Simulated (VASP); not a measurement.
# CaZn3 (Pm-3m) in VASP: further runs, part 3 of 3

VASP 6.6.1.

### 5 Single point, PBEsol

This run uses another cell than the first one, of 21.18 Å³/atom.

INCAR

```
ALGO = Normal ; EDIFF = 1E-6
ENCUT = 520 ; GGA = PS
ISIF = 2 ; ISMEAR = 1
LASPH = True ; LCHARG = False
LREAL = False ; LWAVE = False
NBANDS = 31 ; NELM = 100
PREC = Accurate ; SIGMA = 0.15
```

KPOINTS

```
k-points
0
Gamma
  5 5 5
```

POSCAR

```
CaZn3
1.0
    4.3918798574      0.0000000000      0.0000000000
    0.0000000000      4.3918798574      0.0000000000
    0.0000000000      0.0000000000      4.3918798574
Ca Zn
1 3
Direct
    0.0000000000      0.0000000000      0.0000000000
    0.5000000000      0.5000000000      0.0000000000
    0.5000000000      0.0000000000      0.5000000000
    0.0000000000      0.5000000000      0.5000000000
```

Potentials or basis: VASP PAW PBE potentials, release 64 (Ca_sv, Zn).

The run is started by

```sh
cat potpaw_PBE.64/Ca_sv/POTCAR potpaw_PBE.64/Zn/POTCAR > POTCAR
mpirun -np 1 vasp_std > vasp.out
```

OUTCAR:

```text
EDIFF = 1E-6
   ENCUT = 520
   GGA = PS
   ISIF = 2
   ISMEAR = 1
   LASPH = True
   LREAL = False
   NELM = 100
   PREC = Accurate

 ion  position               nearest neighbor table
   1  0.000  0.000  0.000-   2 3.11   3 3.11   4 3.11   3 3.11   4 3.11   2 3.11   4 3.11   4 3.11
                             2 3.11   3 3.11   3 3.11   2 3.11
   2  0.500  0.500  0.000-   1 3.11   1 3.11   1 3.11   1 3.11
   3  0.500  0.000  0.500-   1 3.11   1 3.11   1 3.11   1 3.11
   4  0.000  0.500  0.500-   1 3.11   1 3.11   1 3.11   1 3.11

  LATTYP: Found a simple cubic cell.
 ALAT       =     4.3918798574

  Lattice vectors:

 A1 = (   4.3918798574,   0.0000000000,   0.0000000000)
 A2 = (   0.0000000000,   4.3918798574,   0.0000000000)
 A3 = (   0.0000000000,   0.0000000000,   4.3918798574)

Analysis of symmetry for initial positions (statically):
=====================================================================
 Subroutine PRICEL returns:
 Original cell was already a primitive cell.

 Routine SETGRP: Setting up the symmetry group for a
[... 155 lines left out ...]

  energy without entropy =       -7.00212402  energy(sigma->0) =       -7.00205041

 E-fermi :   2.2164     XC(G=0): -10.1469

 val. band max:        2.0680327763   @ k =   0.4000   0.4000   0.4000
 cond. band min:       2.2620654960   @ k =   0.4000   0.2000   0.2000
 fundamental gap:      0.1940327197
 Fermi energy:         2.2163897532

 k-point     1 :       0.0000    0.0000    0.0000
  band No.  band energies     occupation
      1     -38.5657      2.00000
      2     -19.6930      2.00000
      3     -19.6930      2.00000
      4     -19.6930      2.00000
      5      -5.5649      2.00000
      6      -5.1573      2.00000
[... 329 lines left out ...]
     30       7.6144      0.00000
     31       7.6144      0.00000

------------------------ aborting loop because EDIFF is reached ----------------------------------------

  FORCE on cell =-STRESS in cart. coord.  units (eV):
  Direction    XX          YY          ZZ          XY          YZ          ZX
  --------------------------------------------------------------------------------------
  -------------------------------------------------------------------------------------
  Total       -2.2163904     -2.2163904     -2.2163904      0.0000000     -0.0000000      0.0000000
  in kB      -41.9184771    -41.9184771    -41.9184771      0.0000000     -0.0000000      0.0000000
  external PRESSURE =     -41.9184771 kB  Pullay stress =       0.0000000 kB

 VOLUME and BASIS-vectors are now :
 -----------------------------------------------------------------------------
  energy-cutoff  :      520.00
  volume of cell :       84.71
      direct lattice vectors                 reciprocal lattice vectors
     4.391879857  0.000000000  0.000000000     0.227692932  0.000000000  0.000000000
     0.000000000  4.391879857  0.000000000     0.000000000  0.227692932  0.000000000
     0.000000000  0.000000000  4.391879857     0.000000000  0.000000000  0.227692932

 POSITION                                       TOTAL-FORCE (eV/Angst)
 -----------------------------------------------------------------------------------
      0.00000      0.00000      0.00000         0.000000      0.000000      0.000000
      2.19594      2.19594      0.00000         0.000000      0.000000      0.000000
      2.19594      0.00000      2.19594         0.000000      0.000000      0.000000
      0.00000      2.19594      2.19594         0.000000      0.000000      0.000000
 -----------------------------------------------------------------------------------
    total drift:                                0.000000      0.000000      0.000000

  FREE ENERGIE OF THE ION-ELECTRON SYSTEM (eV)
  ---------------------------------------------------
  free  energy   TOTEN  =        -7.0020136110 eV

  energy  without entropy=       -7.0021240219  energy(sigma->0) =       -7.00205041
```

OSZICAR:

```text
N       E                     dE             d eps       ncg     rms          rms(c)
DAV:   1     0.328396155308E+03    0.32840E+03   -0.22175E+04   620   0.197E+03
DAV:   2     0.117003947796E+02   -0.31670E+03   -0.30724E+03   627   0.398E+02
DAV:   3    -0.710869066350E+01   -0.18809E+02   -0.18598E+02   732   0.110E+02
DAV:   4    -0.764887726019E+01   -0.54019E+00   -0.53847E+00   868   0.147E+01
DAV:   5    -0.765610021659E+01   -0.72230E-02   -0.72219E-02   733   0.165E+00    0.442E+00
DAV:   6    -0.703470176804E+01    0.62140E+00   -0.30448E+00   804   0.230E+01    0.323E+00
DAV:   7    -0.701150490699E+01    0.23197E-01   -0.29248E-01   697   0.563E+00    0.157E+00
DAV:   8    -0.700285075151E+01    0.86542E-02   -0.19407E-02   721   0.118E+00    0.322E-01
DAV:   9    -0.700206239311E+01    0.78836E-03   -0.19058E-03   809   0.315E-01    0.370E-02
DAV:  10    -0.700201576345E+01    0.46630E-04   -0.27919E-04   784   0.977E-02    0.126E-02
DAV:  11    -0.700201276593E+01    0.29975E-05   -0.26139E-05   768   0.397E-02    0.740E-03
DAV:  12    -0.700201361098E+01   -0.84505E-06   -0.18601E-06   559   0.143E-02
   1 F= -.70020136E+01 E0= -.70020504E+01  d E =0.110411E-03
```

It took 21 s on 1 thread of Intel Xeon Platinum 8259CL at 2.50GHz (Skylake/Cascade Lake), shared host; peak memory 0.21 GiB.

Results:

```
Free energy            : -7.0020 eV
Pressure               : -4.2 GPa
Band gap on the k mesh : zero (bands 23 and 24 overlap by 1.12 eV)
```

Caveat: the cell stands under tension; the PAW data sets were made with another functional, which shifts forces and pressure a little.

### 6 Single point, PBEsol

This run uses another cell than the first one, of 21.79 Å³/atom.

INCAR

```
SYSTEM = CaZn3
  PREC = Accurate
  ENCUT = 520
  EDIFF = 1E-7
  ISMEAR = 1
  SIGMA = 0.15
  LREAL = .False.
  LASPH = .True.
  NELM = 100
  ALGO = Normal
  ISIF = 2
  LWAVE = .False.
  LCHARG = .False.
  GGA = PS
  NBANDS = 31
```

KPOINTS

```
regular mesh
0
Gamma
  5 5 5
  0 0 0
```

POSCAR

```
CaZn3
1.0
    4.4337098022      0.0000000000      0.0000000000
    0.0000000000      4.4337098022      0.0000000000
    0.0000000000      0.0000000000      4.4337098022
Ca Zn
1 3
Direct
    0.0000000000      0.0000000000      0.0000000000
    0.5000000000      0.5000000000      0.0000000000
    0.5000000000      0.0000000000      0.5000000000
    0.0000000000      0.5000000000      0.5000000000
```

Potentials or basis: VASP PAW PBE potentials, release 64 (Ca_sv, Zn).

The run is started by

```sh
cat potpaw_PBE.64/Ca_sv/POTCAR potpaw_PBE.64/Zn/POTCAR > POTCAR
mpirun -np 1 vasp_std > vasp.out
```

It took 24 s on 1 thread of Intel Xeon Platinum 8259CL at 2.50GHz (Skylake/Cascade Lake), shared host; peak memory 0.21 GiB.

Results (log left out):

```yaml
Free_energy: -6.9323 eV
Pressure: -5.0 GPa
Band_gap_on_the_k_mesh: zero (bands 23 and 24 overlap by 1.11 eV)
```

Levels at points of the mesh, in eV from the Fermi level:
```tsv
k point	band 18	band 19	band 20	band 21	band 22	band 23	band 24	band 25	band 26	band 27
(0.00, 0.00, 0.00)	-6.74	-6.74	-6.74	-0.88	-0.88	0.11	0.11	0.11	3.52	3.52
```

Caveat: the cell stands under tension; the PAW data sets were made with another functional, which shifts forces and pressure a little.

### 7 Overview

```csv
cell,gap on the mesh (eV),pressure (GPa)
"a = 4.261 Å, 4 atoms",none,-0.7
"a = 4.306 Å, 4 atoms",none,-2.1
"a = 4.349 Å, 4 atoms",none,-3.3
"a = 4.392 Å, 4 atoms",none,-4.2
"a = 4.434 Å, 4 atoms",none,-5.0
```

Alike in all rows: task single point; level PBEsol; potentials or basis VASP PAW PBE potentials, release 64 (Ca_sv, Zn); no spin polarisation; k mesh 5 × 5 × 5; cutoff (eV) 520; smearing methfessel-paxton 0.15 eV.

Caveats: the PAW data sets were made with another functional, which shifts forces and pressure a little; the cell stands under tension (at least some runs).

Total energies depend on the potentials used, so only differences within one code and one set of settings carry meaning.
